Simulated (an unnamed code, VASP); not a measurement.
# ZnCu2SiS4 in two plane-wave programs, part 2 of 2

One calculation is typed for both programs; each brings its own data sets. How far apart do they land? The cell is taken from a series of runs on this material, whose earlier steps may have relaxed, scaled, displaced or heated it; both programs get it as it stands.

VASP 6.6.1 and the unnamed code.

So far: Set-up; the unnamed code: relaxation of cell and atoms, PBE.

## Step 3: VASP: relaxation of cell and atoms, PBE

Level of this step: PBE, no spin polarisation; plane waves and PAW (Zn, Si, Cu, S) (VASP).

The same cell, functional, mesh and smearing now go to VASP, with its own data sets.

Lines of VASP's logs that name or quote its potential files are left out.

INCAR reads:

```
SYSTEM = ZnCu2SiS4
PREC = Accurate
ENCUT = 600
EDIFF = 1E-07
NELM = 120
ISMEAR = 0
SIGMA = 0.02
LREAL = .FALSE.
ALGO = Normal
GGA = PE
NBANDS = 78
LASPH = .TRUE.
LORBIT = 11
LWAVE = .FALSE.
LCHARG = .FALSE.
ISIF = 3
IBRION = 2
NSW = 80
EDIFFG = -0.005
GGA_COMPAT = .FALSE.
NELMIN = 4
EFERMI = MIDGAP
KPAR = 4
```

POSCAR reads:

```
ZnCu2SiS4
1.0
    7.4374000000      0.0000000000      0.0000000000
    0.0000000000      6.4001000000      0.0000000000
    0.0000000000      0.0000000000      6.1394000000
Zn Si Cu S
2 2 4 8
Direct
    0.0000000000      0.3474700395      0.8412400235
    0.5000000000      0.6525299605      0.3412400235
    0.0000000000      0.6742999328      0.3451000098
    0.5000000000      0.3257000672      0.8451000098
    0.2474099820      0.1742599334      0.3372300225
    0.2525900180      0.8257400666      0.8372300225
    0.7525900180      0.1742599334      0.3372300225
    0.7474099820      0.8257400666      0.8372300225
    0.0000000000      0.3610999828      0.4631999870
    0.5000000000      0.6389000172      0.9631999870
    0.0000000000      0.6784000250      0.9960999446
    0.5000000000      0.3215999750      0.4960999446
    0.2626900530      0.1723999625      0.9589000554
    0.2373099470      0.8276000375      0.4589000554
    0.7373099470      0.1723999625      0.9589000554
    0.7626900530      0.8276000375      0.4589000554
```

KPOINTS reads:

```
Automatic mesh
0
Gamma
4 4 4
0 0 0
```

PAW data sets: Zn, Si, Cu and S (PBE family, release 64).

The run is started by

```console
mpirun -np 4 vasp_std
```

Numbers of over 12 decimals in the logs are rounded to 6 here.

What it wrote:

```text
[banner, memory and clock lines left out]
running    4 mpi-ranks, on    1 nodes
 distrk:  each k-point on    1 cores,    4 groups
 distr:  one band on    1 cores,    1 groups

 POSCAR found type information on POSCAR ZnSiCuS
 POSCAR found :  4 types and      16 ions
 LDA part: xc-table for (Slater+PW92), standard interpolation
 POSCAR, INCAR and KPOINTS ok, starting setup
 FFT: planning ... GRIDC
 FFT: planning ... GRID_SOFT
 FFT: planning ... GRID
 WAVECAR not read
 entering main loop
       N       E                     dE             d eps       ncg     rms          rms(c)
DAV:   1     0.129401011558E+04    0.12940E+04   -0.56350E+04  4212   0.205E+03
DAV:   2     0.180579431160E+03   -0.11134E+04   -0.10613E+04  4220   0.494E+02
DAV:   3    -0.487631753360E+02   -0.22934E+03   -0.21831E+03  5108   0.221E+02
DAV:   4    -0.736383510581E+02   -0.24875E+02   -0.24547E+02  6680   0.738E+01
DAV:   5    -0.742224368882E+02   -0.58409E+00   -0.58134E+00  6800   0.144E+01    0.251E+01
DAV:   6    -0.725996327778E+02    0.16228E+01   -0.57285E+01  6744   0.103E+02    0.179E+01
DAV:   7    -0.694704523443E+02    0.31292E+01   -0.21234E+01  6064   0.886E+01    0.122E+01
DAV:   8    -0.700769942294E+02   -0.60654E+00   -0.69466E+00  6584   0.213E+01    0.564E+00
DAV:   9    -0.697261507282E+02    0.35084E+00   -0.23848E+00  6032   0.229E+01    0.874E-01
DAV:  10    -0.697337507068E+02   -0.76000E-02   -0.16745E-01  6768   0.446E+00    0.481E-01
DAV:  11    -0.697348937255E+02   -0.11430E-02   -0.23975E-02  6504   0.649E-01    0.284E-01
DAV:  12    -0.697351415650E+02   -0.24784E-03   -0.15153E-03  6408   0.332E-01    0.128E-01
DAV:  13    -0.697353057272E+02   -0.16416E-03   -0.82078E-04  6488   0.210E-01    0.505E-02
DAV:  14    -0.697352870424E+02    0.18685E-04   -0.33254E-04  6608   0.265E-01    0.314E-02
DAV:  15    -0.697352950205E+02   -0.79780E-05   -0.69989E-05  6424   0.386E-02    0.200E-02
DAV:  16    -0.697353003539E+02   -0.53334E-05   -0.66997E-06  4816   0.124E-02    0.121E-02
DAV:  17    -0.697352998530E+02    0.50088E-06   -0.55446E-06  6040   0.286E-02    0.387E-03
DAV:  18    -0.697352997114E+02    0.14156E-06   -0.86324E-07  4648   0.997E-03    0.105E-03
DAV:  19    -0.697352997445E+02   -0.33026E-07   -0.73507E-07  4880   0.604E-03
   1 F= -.69735300E+02 E0= -.69735300E+02  d E =-.697353E+02
[... from here on, the cycles between the ionic steps are left out ...]
   2 F= -.69831212E+02 E0= -.69831212E+02  d E =-.959121E-01
   5 F= -.69858371E+02 E0= -.69858371E+02  d E =-.271377E-01
   6 F= -.69859806E+02 E0= -.69859806E+02  d E =-.143495E-02
   7 F= -.69860457E+02 E0= -.69860457E+02  d E =-.208555E-02
   8 F= -.69860961E+02 E0= -.69860961E+02  d E =-.504478E-03
   9 F= -.69860961E+02 E0= -.69860961E+02  d E =-.503642E-03
  10 F= -.69861346E+02 E0= -.69861346E+02  d E =-.385699E-03
  11 F= -.69861385E+02 E0= -.69861385E+02  d E =-.424539E-03
  12 F= -.69861422E+02 E0= -.69861422E+02  d E =-.367258E-04
  13 F= -.69861422E+02 E0= -.69861422E+02  d E =-.367622E-04
 curvature:  -0.67 expect dE=-0.169E-04 dE for cont linesearch -0.106E-07
 trial: gam= 0.48601 g(F)=  0.164E-04 g(S)=  0.897E-05 ort = 0.895E-06 (trialstep = 0.142E+01)
 search vector abs. value=  0.382E-04
 bond charge predicted
       N       E                     dE             d eps       ncg     rms          rms(c)
DAV:   1    -0.698614784304E+02   -0.56537E-04   -0.79124E-03  5674   0.417E-01    0.707E-02
DAV:   2    -0.698614727919E+02    0.56384E-05   -0.76364E-04  6416   0.354E-01    0.344E-02
DAV:   3    -0.698614510016E+02    0.21790E-04   -0.17424E-04  6152   0.212E-01    0.187E-02
DAV:   4    -0.698614468202E+02    0.41814E-05   -0.15403E-05  6792   0.363E-02    0.107E-02
DAV:   5    -0.698614450325E+02    0.17876E-05   -0.30440E-06  7552   0.180E-02    0.382E-03
DAV:   6    -0.698614446831E+02    0.34945E-06   -0.96582E-07  5552   0.881E-03    0.182E-03
DAV:   7    -0.698614446492E+02    0.33895E-07   -0.98056E-08  2586   0.255E-03
  14 F= -.69861445E+02 E0= -.69861445E+02  d E =-.227695E-04
 trial-energy change:   -0.000023  1 .order   -0.000020   -0.000037   -0.000004
 step:   1.5251(harm=  1.5792)  dis= 0.00051  next Energy=   -69.861445 (dE=-0.229E-04)
 reached required accuracy - stopping structural energy minimisation
```

OUTCAR, selected parts (step 3):

```text
ion  position               nearest neighbor table
   1  0.000  0.347  0.841-  11 2.32   9 2.32  13 2.37  15 2.37
   2  0.500  0.653  0.341-  12 2.32  10 2.32  14 2.37  16 2.37
   3  0.000  0.674  0.345-   9 2.13  14 2.14  16 2.14  11 2.14
   4  0.500  0.326  0.845-  10 2.13  13 2.14  15 2.14  12 2.14
   5  0.247  0.174  0.337-  12 2.32  13 2.33   9 2.33  14 2.34
   6  0.253  0.826  0.837-  11 2.32  14 2.33  10 2.33  13 2.34
   7  0.753  0.174  0.337-  12 2.32  15 2.33   9 2.33  16 2.34
   8  0.747  0.826  0.837-  11 2.32  16 2.33  10 2.33  15 2.34
   9  0.000  0.361  0.463-   3 2.13   1 2.32   5 2.33   7 2.33
  10  0.500  0.639  0.963-   4 2.13   2 2.32   6 2.33   8 2.33
  11  0.000  0.678  0.996-   3 2.14   6 2.32   8 2.32   1 2.32
  12  0.500  0.322  0.496-   4 2.14   5 2.32   7 2.32   2 2.32
  13  0.263  0.172  0.959-   4 2.14   5 2.33   6 2.34   1 2.37
  14  0.237  0.828  0.459-   3 2.14   6 2.33   5 2.34   2 2.37
  15  0.737  0.172  0.959-   4 2.14   7 2.33   8 2.34   1 2.37
  16  0.763  0.828  0.459-   3 2.14   8 2.33   7 2.34   2 2.37

  LATTYP: Found a simple orthorhombic cell.
 ALAT       =     6.1394000000
 B/A-ratio  =     1.0424634329
 C/A-ratio  =     1.2114213115

 Subroutine GETGRP returns: Found  4 space group operations
 (whereof  2 operations were pure point group operations)

The static configuration has the point symmetry C_1h.
 The point group associated with its full space group is C_2v.

 Found     27 irreducible k-points:

   k-points           NKPTS =     27   k-points in BZ     NKDIM =     27   number of bands    NBANDS=     78

   dimension x,y,z NGX =    60 NGY =   54 NGZ =   50
   dimension x,y,z NGXF=   120 NGYF=  108 NGZF=  100

   ENCUT  =  600.0 eV  44.10 Ry    6.64 a.u.  14.85 12.78 12.26*2*pi/ulx,y,z

   NELECT =     124.0000    total number of electrons

 k-points in reciprocal lattice and weights: Automatic mesh
   0.00000000  0.00000000  0.00000000       0.016
   0.25000000  0.00000000  0.00000000       0.031
   0.50000000  0.00000000  0.00000000       0.016
   0.00000000  0.25000000  0.00000000       0.031
   0.25000000  0.25000000  0.00000000       0.062
   0.50000000  0.25000000  0.00000000       0.031
   0.00000000  0.50000000  0.00000000       0.016
   0.25000000  0.50000000  0.00000000       0.031
   0.50000000  0.50000000  0.00000000       0.016
[...]
0.25000000  0.50000000  0.50000000       0.031
   0.50000000  0.50000000  0.50000000       0.016

 average (electrostatic) potential at core
       1 -34.7658       2 -34.7658       3 -85.9411       4 -85.9411       5 -65.5635
       6 -65.5635       7 -65.5635       8 -65.5635       9 -87.2252      10 -87.2252
      11 -87.1899      12 -87.1899      13 -87.2578      14 -87.2578      15 -87.2578
      16 -87.2578

 E-fermi :   5.4261

 k-point     1 :       0.0000    0.0000    0.0000
  band No.  band energies     occupation
    ...
     58       3.9918      2.00000
     59       4.5470      2.00000
     60       4.5583      2.00000
     61       4.6555      2.00000
     62       4.7959      2.00000
     63       6.0563      0.00000
     64       6.6486      0.00000
     65       7.3218      0.00000
     66       7.8939      0.00000
     67       7.9096      0.00000
    ...

 k-point     2 :       0.2500    0.0000    0.0000
  band No.  band energies     occupation
    ...
     58       3.9881      2.00000
     59       4.3600      2.00000
     60       4.4158      2.00000
     61       4.5011      2.00000
     62       4.5069      2.00000
     63       6.7055      0.00000
     64       7.2835      0.00000
     65       7.4571      0.00000
     66       7.8442      0.00000
     67       8.1685      0.00000
    ...

 k-point     3 :       0.5000    0.0000    0.0000
  band No.  band energies     occupation
    ...
     58       3.9750      2.00000
     59       4.2577      2.00000
     60       4.2577      2.00000
     61       4.2925      2.00000
     62       4.2925      2.00000
     63       7.4796      0.00000
     64       7.4796      0.00000
     65       7.6741      0.00000
     66       7.6741      0.00000
     67       8.1224      0.00000
    ...

  Total        0.0111205      0.0064532     -0.0048289      0.0000000      0.0000000      0.0000000
  in kB        0.0604388      0.0350728     -0.0262448      0.0000000      0.0000000      0.0000000
  external PRESSURE =       0.0230889 kB  Pullay stress =       0.0000000 kB

  energy-cutoff  :      600.00
  volume of cell :      294.79
      direct lattice vectors                 reciprocal lattice vectors
     7.385468667  0.000000000  0.000000000     0.135401021  0.000000000  0.000000000
     0.000000000  6.472091155  0.000000000     0.000000000  0.154509567  0.000000000
     0.000000000  0.000000000  6.167291132     0.000000000  0.000000000  0.162145743

 POSITION                                       TOTAL-FORCE (eV/Angst)
 -----------------------------------------------------------------------------------
      0.00000      2.26044      5.20396         0.000000     -0.000168      0.000862
      3.69273      4.21165      2.12031         0.000000      0.000168      0.000862
      0.00000      4.34023      2.12724         0.000000     -0.003178      0.000427
      3.69273      2.13186      5.21089         0.000000      0.003178      0.000427
      1.83116      1.11643      2.06459         0.000441      0.000181     -0.001325
      1.86157      5.35567      5.14823        -0.000441     -0.000181     -0.001325
      5.55431      1.11643      2.06459        -0.000441      0.000181     -0.001325
      5.52390      5.35567      5.14823         0.000441     -0.000181     -0.001325
      0.00000      2.30426      2.83433         0.000000     -0.004207      0.002071
      3.69273      4.16783      5.91798         0.000000      0.004207      0.002071
      0.00000      4.40967      6.13138         0.000000      0.002216      0.000183
      3.69273      2.06242      3.04773         0.000000     -0.002216      0.000183
      1.94587      1.07202      5.93878        -0.001763     -0.000409     -0.000447
      1.74687      5.40007      2.85514         0.001763      0.000409     -0.000447
      5.43960      1.07202      5.93878         0.001763     -0.000409     -0.000447
      5.63860      5.40007      2.85514        -0.001763      0.000409     -0.000447
 -----------------------------------------------------------------------------------
    total drift:                                0.000000      0.000000     -0.001951

  FREE ENERGIE OF THE ION-ELECTRON SYSTEM (eV)
  ---------------------------------------------------
  free  energy   TOTEN  =       -69.8614446492 eV

  energy  without entropy=      -69.8614446492  energy(sigma->0) =      -69.86144465

 reached required accuracy - stopping structural energy minimisation

 total charge
# of ion       s       p       d       tot
------------------------------------------
    1        0.512   0.432   9.796  10.740
    2        0.512   0.432   9.796  10.740
    3        0.717   0.835   0.000   1.551
    4        0.717   0.835   0.000   1.551
    5        0.358   0.358   9.278   9.994
    6        0.358   0.358   9.278   9.994
    7        0.358   0.358   9.278   9.994
    8        0.358   0.358   9.278   9.994
    9        1.317   2.423   0.000   3.741
   10        1.317   2.423   0.000   3.741
   11        1.315   2.430   0.000   3.746
   12        1.315   2.430   0.000   3.746
   13        1.318   2.414   0.000   3.731
   14        1.318   2.414   0.000   3.731
   15        1.318   2.414   0.000   3.731
   16        1.318   2.414   0.000   3.731
--------------------------------------------------
tot         14.425  23.327  56.705  94.457

[... 3 further parts left out ...]
```

CONTCAR:

```
ZnCu2SiS4
   1.00000000000000
     7.3854686672432726    0.0000000000000000    0.0000000000000000
     0.0000000000000000    6.4720911546714346    0.0000000000000000
     0.0000000000000000    0.0000000000000000    6.1672911321358637
  Zn              Si              Cu              S
     2     2     4     8
Direct
     0.0000000000000000    0.3492597681528476    0.8437993403333177
     0.5000000000000000    0.6507402318471521    0.3437993403333179
     0.0000000000000000    0.6706066646323411    0.3449232678789760
     0.5000000000000000    0.3293933353676589    0.8449232678789760
     0.2479413827498773    0.1724984941020163    0.3347643326208588
     0.2520586172501227    0.8275015058979835    0.8347643326208588
     0.7520586172501225    0.1724984941020163    0.3347643326208588
     0.7479413827498775    0.8275015058979835    0.8347643326208588
     0.0000000000000000    0.3560306107784314    0.4595753155825217
     0.5000000000000000    0.6439693892215685    0.9595753155825217
     0.0000000000000000    0.6813362705102805    0.9941771011917681
     0.5000000000000000    0.3186637294897195    0.4941771011917682
     0.2634726235775265    0.1656373025719400    0.9629482152358516
     0.2365273764224735    0.8343626974280599    0.4629482152358516
     0.7365273764224733    0.1656373025719400    0.9629482152358516
     0.7634726235775267    0.8343626974280599    0.4629482152358516
```

This run has no spin polarisation, so a moment on Cu, if there is one, isn't seen. The run keeps the 4 symmetry operations of its start, so it cannot find a distortion of lower symmetry.

## Step 4: Comparison

Known differences besides the potentials themselves: the data sets hold 156 valence electrons in the unnamed code (on its default PAW (the set named soft_2) files) and 124 in VASP; the cutoff is 420 eV in the unnamed code and 600 eV in VASP; the unnamed code adds a Pulay correction to the stress that steers its cell, VASP none. Total energies have different zeros and are not compared.

Both answers:

| quantity | unnamed code | VASP | difference |
| --- | --- | --- | --- |
| volume (Å³) | 294.31 | 294.79 | -0.16 % |
| edge a after relaxation, in the typed setting (Å) | 7.385 | 7.386 | +0.00 % |
| edge b after relaxation, in the typed setting (Å) | 6.465 | 6.472 | -0.10 % |
| edge c after relaxation, in the typed setting (Å) | 6.164 | 6.167 | -0.06 % |

## Step 5: Outcome

```
difference in volume (relaxation of cell and atoms, PBE) : -0.16 %
```

What this shows: The difference in volume is -0.16 % (relaxation of cell and atoms, PBE), within the 1.2 % picked in this series as the mark of a large difference, as far as the stopping tolerances let one tell. The data sets hold unlike numbers of valence electrons (156 in the unnamed code and 124 in VASP), so part of the differences may come from the potentials. 1 further pair of this series is not shown here. Such differences can come from data sets, numerical settings and the points named under the comparisons, not from the functional's error against experiment.

[Lines on the potential files, build, host, timing and source positions are cut from VASP's logs without a mark.]

[Logs are printed without paths, hosts, clocks, repeated set-up lines and the standing remarks that a program may print on its own settings, such as how far it seeks lower states.]

[Hosts, paths, dates, database ids (printed as entryN), source tags and the programs' standing remarks are cut or masked in the printed files.]

[VASP runs that did not converge can be left out without a line of their own.]
